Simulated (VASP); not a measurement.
# MoPd (R-3m) in VASP: further runs

The runs below take MoPd through single point, with PBEsol.

All numbers are computed with VASP 6.6.1; they aren't measurements. Logs are shortened: lines on timing, memory, paths and dates and some standing lists are left out, and cuts for length are marked.

## (1) The cell of the first run

It takes space group R-3m (No. 166, trigonal). The conventional cell has a = 2.843 Å, b = 2.843 Å, c = 14.274 Å, α = 90.00°, β = 90.00°, γ = 120.00°. Mo (site symmetry -3m) has 6 Mo at 2.84 Å and 6 Pd at 2.89 Å within 3.7 Å. Pd (site symmetry -3m) has 6 Pd at 2.84 Å and 6 Mo at 2.89 Å within 3.7 Å.

## (2) Single point, PBEsol

Contents of INCAR:

```
  PREC = Accurate
  ENCUT = 520
  EDIFF = 1E-6
  ISMEAR = 0
  SIGMA = 0.15
  LREAL = False
  LASPH = True
  NELM = 100
  ALGO = Normal
  ISIF = 2
  LWAVE = False
  LCHARG = True
  GGA = PS
  LELF = True
  LVHAR = True
  NBANDS = 19
```

Contents of KPOINTS:

```
regular mesh
0
Gamma
  12 12 12
```

Contents of POSCAR:

```
MoPd
1.0
    1.4215268010      0.8207188750      4.7581027016
   -1.4215268010      0.8207188750      4.7581027016
    0.0000000000     -1.6414377603      4.7581027016
Mo Pd
1 1
Direct
    0.0000000000      0.0000000000      0.0000000000
    0.5000000000      0.5000000000      0.5000000000
```

Potentials or basis: VASP PAW PBE potentials, release 64 (Mo_sv, Pd).

Command:

```console
cat potpaw_PBE.64/Mo_sv/POTCAR potpaw_PBE.64/Pd/POTCAR > POTCAR
mpirun -np 1 vasp_std > vasp.out
```

OUTCAR:

```text
PREC = Accurate
   ENCUT = 520
   EDIFF = 1E-6
   ISMEAR = 0
   LREAL = False
   LASPH = True
   NELM = 100
   ISIF = 2
   GGA = PS

 ion  position               nearest neighbor table
   1  0.000  0.000  0.000-   2 2.89   2 2.89   2 2.89   2 2.89   2 2.89   2 2.89
   2  0.500  0.500  0.500-   1 2.89   1 2.89   1 2.89   1 2.89   1 2.89   1 2.89

  LATTYP: Found a trigonal (rhomboedric) cell.
 ALAT       =     5.0332751998
 COS(alpha) =     0.8404713300

  Lattice vectors:

 A1 = (   1.4215268010,   0.8207188750,   4.7581027016)
 A2 = (  -1.4215268010,   0.8207188750,   4.7581027016)
 A3 = (   0.0000000000,  -1.6414377603,   4.7581027016)

Analysis of symmetry for initial positions (statically):
=====================================================================
 Subroutine PRICEL returns:
 Original cell was already a primitive cell.

 Routine SETGRP: Setting up the symmetry group for a
 trigonal (rhombohedral) supercell.

 Subroutine GETGRP returns: Found 12 space group operations
 (whereof 12 operations were pure point group operations)
 out of a pool of 12 trial point group operations.

The static configuration has the point symmetry D_3d.

Analysis of symmetry for dynamics (positions and initial velocities):
=====================================================================
 Subroutine PRICEL returns:
 Original cell was already a primitive cell.

 Routine SETGRP: Setting up the symmetry group for a
 trigonal (rhombohedral) supercell.

 Subroutine GETGRP returns: Found 12 space group operations
 (whereof 12 operations were pure point group operations)
 out of a pool of 12 trial point group operations.

The dynamic configuration has the point symmetry D_3d.

 Subroutine INISYM returns: Found 12 space group operations
 (whereof 12 operations are pure point group operations),
 and found     1 'primitive' translations

----------------------------------------------------------------------------------------

                                     Primitive cell

  volume of cell :      33.3069

  direct lattice vectors                    reciprocal lattice vectors
     1.421526801  0.820718875  4.758102702     0.351734487  0.203074001  0.070055935
    -1.421526801  0.820718875  4.758102702    -0.351734487  0.203074001  0.070055935
     0.000000000 -1.641437760  4.758102702     0.000000000 -0.406148003  0.070055935

  length of vectors
     5.033275200  5.033275200  5.033275200     0.412145646  0.412145646  0.412145647

  position of ions in fractional coordinates (direct lattice)
     0.000000000  0.000000000  0.000000000
     0.500000000  0.500000000  0.500000000

  ion indices of the primitive-cell ions
   primitive index   ion index
                 1           1
                 2           2

----------------------------------------------------------------------------------------

 KPOINTS: regular mesh

Automatic generation of k-mesh.
 Grid dimensions read from file:
 generate k-points for:   12   12   12

 Generating k-lattice:

  Cartesian coordinates                     Fractional coordinates (reciprocal lattice)
     0.029311207  0.016922833  0.005837995     0.083333333  0.000000000  0.000000000
    -0.029311207  0.016922833  0.005837995     0.000000000  0.083333333  0.000000000
     0.000000000 -0.033845667  0.005837995     0.000000000  0.000000000  0.083333333

  Length of vectors
     0.034345470  0.034345470  0.034345471

  Shift w.r.t. Gamma in fractional coordinates (k-lattice)
     0.000000000  0.000000000  0.000000000

 Subroutine IBZKPT returns following result:
 ===========================================

 Found    189 irreducible k-points:

 Following reciprocal coordinates:
            Coordinates               Weight
  0.000000  0.000000  0.000000      1.000000
  0.083333 -0.000000 -0.000000      6.000000
  0.166667 -0.000000 -0.000000      6.000000
  0.250000 -0.000000 -0.000000      6.000000
  0.333333 -0.000000 -0.000000      6.000000
  0.416667 -0.000000 -0.000000      6.000000
[... 16 lines left out ...]
  0.500000  0.166667 -0.000000     12.000000
 -0.416667  0.166667  0.000000     12.000000
 [... further k-points ...]
   k-points           NKPTS =    189   k-points in BZ     NKDIM =    189   number of bands    NBANDS=     19
   number of dos      NEDOS =    301   number of ions     NIONS =      2
   total plane-waves  NPLWV =  64000
   dimension x,y,z NGX =    40 NGY =   40 NGZ =   40
   dimension x,y,z NGXF=    80 NGYF=   80 NGZF=   80
   ions per type =               1   1
   NGX,Y,Z   is equivalent  to a cutoff of  13.21, 13.21, 13.21 a.u.
   NGXF,Y,Z  is equivalent  to a cutoff of  26.42, 26.42, 26.42 a.u.
 SYSTEM =  unknown system
   PREC   = accura    normal or accurate (medium, high low for compatibility)
   ISTART =      0    job   : 0-new  1-cont  2-samecut
   ICHARG =      2    charge: 1-file 2-atom 10-const
   ISPIN  =      1    spin polarized calculation?
   LNONCOLLINEAR =      F non collinear calculations
   LSORBIT =      F    spin-orbit coupling
   LASPH  =      T    aspherical Exc in radial PAW
   ENCUT  =  520.0 eV  38.22 Ry    6.18 a.u.   9.36  9.36  9.36*2*pi/ulx,y,z
   NELM   =    100;   NELMIN=  2; NELMDL= -5     # of ELM steps
   EDIFF  = 0.1E-05   stopping-criterion for ELM
   LREAL  =      F    real-space projection
[... 7 lines left out ...]
   TEBEG  =    0.0;   TEEND  =   0.0 temperature during run
   PSTRESS=    0.0 pullay stress
   NELECT =      24.0000    total number of electrons
   NUPDOWN=      -1.0000    fix difference up-down
   EMIN   =  10.00;   EMAX   =-10.00  energy-range for DOS
   EFERMI =   0.00;   METHOD = LEGACY
   ISMEAR =     0;   SIGMA  =   0.15  broadening in eV -4-tet -1-fermi 0-gaus
   EFERMI_NEDOS =   21; number of points for ismear=-14 and -15
   IALGO  =     38    algorithm
   IMIX   =      4    mixing-type and parameters
     AMIX     =   0.40;   BMIX     =  1.00
     AMIX_MAG =   1.60;   BMIX_MAG =  1.00
  volume/ion in A,a.u.               =      16.65       112.38
  Fermi-wavevector in a.u.,A,eV,Ry     =   1.467688  2.773528 29.308418  2.154108
  Thomas-Fermi vector in A             =   2.583276
   LORBIT       =      0    0 simple, 1 ext, 2 COOP (PROOUT), +10 PAW based schemes
   GGA     = PS    functional components
   LHFCALC =     F    Hartree Fock is set to
   AEXX    =    0.0000 exact exchange contribution
   IVDW    =     0    specifies the selected vdW correction
   LEPSILON=     F    determine dielectric tensor
   LRPA    =     F    only Hartree local field effects (RPA)
 non-spin polarized calculation
 Gauss-broadening in eV      SIGMA  =   0.15
  energy-cutoff  :      520.00
  volume of cell :       33.31
 maximum number of plane-waves:       911
 NGX is ok and might be reduce to    40
   NGX = 19   NGY = 19   NGZ = 19

 number of electron      24.0000000 magnetization

 Free energy of the ion-electron system (eV)
  ---------------------------------------------------
  ext. energy  EPLUGINS =         0.00000000
  ---------------------------------------------------
  free energy    TOTEN  =       -17.32184053 eV

  energy without entropy =      -17.29532341  energy(sigma->0) =      -17.30858197

 E-fermi :   9.8407     XC(G=0): -12.9294

 val. band max:        9.8395421977   @ k =  -0.4167   0.4167   0.0833
 cond. band min:       9.8424171162   @ k =  -0.1667   0.4167   0.1667
 fundamental gap:      0.0028749185
 Fermi energy:         9.8406549632

 k-point     1 :       0.0000    0.0000    0.0000
  band No.  band energies     occupation
      1     -51.1716      2.00000
      2     -25.3565      2.00000
      3     -24.6645      2.00000
      4     -24.6645      2.00000
      5       2.8591      2.00000
      6       4.8030      2.00000
[... 11 lines left out ...]
     18      23.3501      0.00000
     19      24.7129      0.00000

 k-point     2 :       0.0833   -0.0000   -0.0000
  band No.  band energies     occupation
      1     -51.1624      2.00000
      2     -25.3475      2.00000
      3     -24.7298      2.00000
      4     -24.6795      2.00000
      5       3.0870      2.00000
      6       4.9744      2.00000
[... 11 lines left out ...]
     18      23.8264      0.00000
     19      24.9804      0.00000

 k-point     3 :       0.1667   -0.0000   -0.0000
  band No.  band energies     occupation
      1     -51.1374      2.00000
      2     -25.3230      2.00000
      3     -24.9058      2.00000
      4     -24.7202      2.00000
      5       3.7229      2.00000
      6       5.4079      2.00000
[... 11 lines left out ...]
     18      24.4201      0.00000
     19      25.5108      0.00000

 k-point     4 :       0.2500   -0.0000   -0.0000
  band No.  band energies     occupation
      1     -51.1030      2.00000
      2     -25.2893      2.00000
      3     -25.1409      2.00000
      4     -24.7753      2.00000
      5       4.5954      2.00000
      6       5.7747      2.00000
[... 11 lines left out ...]
     18      22.3423      0.00000
     19      24.9537      0.00000

 k-point     5 :       0.3333   -0.0000   -0.0000
  band No.  band energies     occupation
      1     -51.0684      2.00000
      2     -25.3704      2.00000
      3     -25.2553      2.00000
      4     -24.8298      2.00000
      5       5.2560      2.00000
      6       5.8572      2.00000
[... 11 lines left out ...]
     18      20.4089      0.00000
     19      23.3989      0.00000

 k-point     6 :       0.4167   -0.0000   -0.0000
  band No.  band energies     occupation
      1     -51.0429      2.00000
      2     -25.5350      2.00000
      3     -25.2303      2.00000
      4     -24.8694      2.00000
      5       5.3009      2.00000
      6       5.9072      2.00000
[... 11 lines left out ...]
     18      21.4639      0.00000
     19      21.5002      0.00000

 k-point     7 :       0.5000   -0.0000   -0.0000
  band No.  band energies     occupation
      1     -51.0335      2.00000
      2     -25.5946      2.00000
      3     -25.2211      2.00000
      4     -24.8838      2.00000
      5       5.2622      2.00000
      6       5.8512      2.00000
[... 11 lines left out ...]
     18      20.2320      0.00000
     19      22.3728      0.00000

 k-point     8 :       0.0833    0.0833   -0.0000
  band No.  band energies     occupation
      1     -51.1624      2.00000
      2     -25.3477      2.00000
      3     -24.7298      2.00000
      4     -24.6795      2.00000
      5       3.1058      2.00000
      6       4.9750      2.00000
[... 256 lines left out ...]
 k-point    20 :       0.2500    0.1667   -0.0000
  band No.  band energies     occupation
      1     -51.1156      2.00000
      2     -25.3018      2.00000
      3     -25.0435      2.00000
      4     -24.7673      2.00000
      5       4.3327      2.00000
      6       5.6541      2.00000
[... 11 lines left out ...]
     18      24.1189      0.00000
     19      24.8471      0.00000

 k-point    21 :       0.3333    0.1667   -0.0000
  band No.  band energies     occupation
      1     -51.0858      2.00000
      2     -25.2722      2.00000
      3     -25.2111      2.00000
      4     -24.8499      2.00000
      5       5.0942      2.00000
      6       6.0563      2.00000
[... 11 lines left out ...]
     18      22.2457      0.00000
     19      23.4096      0.00000

 k-point    22 :       0.4167    0.1667   -0.0000
  band No.  band energies     occupation
      1     -51.0557      2.00000
      2     -25.3677      2.00000
      3     -25.2423      2.00000
      4     -24.9406      2.00000
      5       5.7351      2.00000
      6       6.0166      2.00000
[... 11 lines left out ...]
     18      20.9118      0.00000
     19      22.6513      0.00000

 k-point    23 :       0.5000    0.1667   -0.0000
  band No.  band energies     occupation
      1     -51.0336      2.00000
      2     -25.4782      2.00000
      3     -25.2202      2.00000
      4     -25.0094      2.00000
      5       5.8256      2.00000
      6       5.8745      2.00000
[... 11 lines left out ...]
     18      21.8751      0.00000
     19      22.4637      0.00000

 k-point    24 :      -0.4167    0.1667    0.0000
  band No.  band energies     occupation
      1     -51.0255      2.00000
      2     -25.5180      2.00000
      3     -25.2120      2.00000
      4     -25.0348      2.00000
      5       5.7294      2.00000
      6       5.8421      2.00000
[... 11 lines left out ...]
     18      20.6706      0.00000
     19      21.4978      0.00000

 [... further k-points ...]
[... 5 lines left out ...]
  --------------------------------------------------------------------------------------
  -------------------------------------------------------------------------------------
  Total       -4.6691178     -4.6691178     -4.3563723      0.0000000      0.0000000      0.0000000
  in kB     -224.6005818   -224.6005803   -209.5564498      0.0000000      0.0000002      0.0000000
  external PRESSURE =    -219.5858706 kB  Pullay stress =       0.0000000 kB

 VOLUME and BASIS-vectors are now :
 -----------------------------------------------------------------------------
  energy-cutoff  :      520.00
  volume of cell :       33.31
      direct lattice vectors                 reciprocal lattice vectors
     1.421526801  0.820718875  4.758102702     0.351734487  0.203074001  0.070055935
    -1.421526801  0.820718875  4.758102702    -0.351734487  0.203074001  0.070055935
     0.000000000 -1.641437760  4.758102702     0.000000000 -0.406148003  0.070055935

 POSITION                                       TOTAL-FORCE (eV/Angst)
 -----------------------------------------------------------------------------------
      0.00000      0.00000      0.00000         0.000000      0.000000      0.000000
      0.00000     -0.00000      7.13715        -0.000000     -0.000000      0.000000
 -----------------------------------------------------------------------------------
    total drift:                               -0.000000     -0.000000     -0.000000

  FREE ENERGIE OF THE ION-ELECTRON SYSTEM (eV)
  ---------------------------------------------------
  free  energy   TOTEN  =       -17.3218405274 eV

  energy  without entropy=      -17.2953234091  energy(sigma->0) =      -17.30858197
```

It took 4.5 min on 1 thread of Intel Xeon Platinum 8259CL at 2.50GHz (Skylake/Cascade Lake), shared host; peak memory 0.33 GiB.

What came out:

```
Free energy            : -17.3218 eV
Pressure               : -22.0 GPa
Band gap on the k mesh : zero (band 12 reaches 11.21 eV, above the bottom of band 13 at 8.97 eV)
```

Levels at points of the mesh, in eV from the Fermi level:
```csv
k point,band 10,band 11,band 12,band 13,band 14,band 15
"(0.00, 0.00, 0.00)",-2.11,-2.11,-0.06,-0.06,0.52,2.29
"(0.50, 0.00, 0.00)",-2.15,-0.94,-0.53,0.89,3.24,3.85
"(0.50, 0.50, 0.00)",-0.54,0.32,0.85,1.89,2.26,3.07
"(0.50, 0.50, 0.50)",-1.75,-1.71,-1.71,-0.48,-0.48,1.86
```

Caveat: the PAW data sets were made with another functional, which shifts forces and pressure a little.

## (3) Single point, PBEsol

This run uses another cell than the first one, of 17.04 Å³/atom, 1.023 times its volume.

Contents of INCAR:

```
SYSTEM = MoPd
ALGO = Normal
EDIFF = 1E-7
ENCUT = 520
GGA = PS
ISIF = 2
ISMEAR = 0
LASPH = .True.
LCHARG = .True.
LELF = .True.
LREAL = .False.
LVHAR = .True.
LWAVE = .False.
NBANDS = 19
NELM = 60
PREC = Accurate
SIGMA = 0.15
```

Contents of KPOINTS:

```
k-points
0
Gamma
  12 12 12
  0 0 0
```

Contents of POSCAR:

```
MoPd
1.0
    1.4324620523      0.8270323453      4.7947049300
   -1.4324620523      0.8270323453      4.7947049300
    0.0000000000     -1.6540647009      4.7947049300
Mo Pd
1 1
Direct
    0.0000000000      0.0000000000      0.0000000000
    0.5000000000      0.5000000000      0.5000000000
```

Potentials or basis: VASP PAW PBE potentials, release 64 (Mo_sv, Pd).

Command:

```console
cat potpaw_PBE.64/Mo_sv/POTCAR potpaw_PBE.64/Pd/POTCAR > POTCAR
mpirun -np 1 vasp_std > vasp.out
```

Wall time 4.7 min (1 thread of Intel Xeon Platinum 8259CL at 2.50GHz (Skylake/Cascade Lake), shared host); peak memory 0.33 GiB.

It converged, with:

```
Free energy            : -17.2088 eV
Pressure               : -24.9 GPa
Band gap on the k mesh : zero (band 12 reaches 10.83 eV, above the bottom of band 13 at 8.66 eV)
```

Stress tensor (GPa, compression positive):
```
-25.42   0.00   0.00
  0.00 -25.42   0.00
  0.00   0.00 -23.76
```

Levels at points of the mesh, in eV from the Fermi level:
| k point | band 10 | band 11 | band 12 | band 13 | band 14 | band 15 |
| --- | --- | --- | --- | --- | --- | --- |
| (0.00, 0.00, 0.00) | -2.05 | -2.05 | -0.05 | -0.05 | 0.52 | 2.21 |
| (0.50, 0.00, 0.00) | -2.09 | -0.90 | -0.53 | 0.87 | 3.14 | 3.72 |
| (0.50, 0.50, 0.00) | -0.53 | 0.30 | 0.86 | 1.82 | 2.18 | 3.01 |
| (0.50, 0.50, 0.50) | -1.68 | -1.66 | -1.66 | -0.45 | -0.45 | 1.80 |

Caveat: the PAW data sets were made with another functional, which shifts forces and pressure a little.
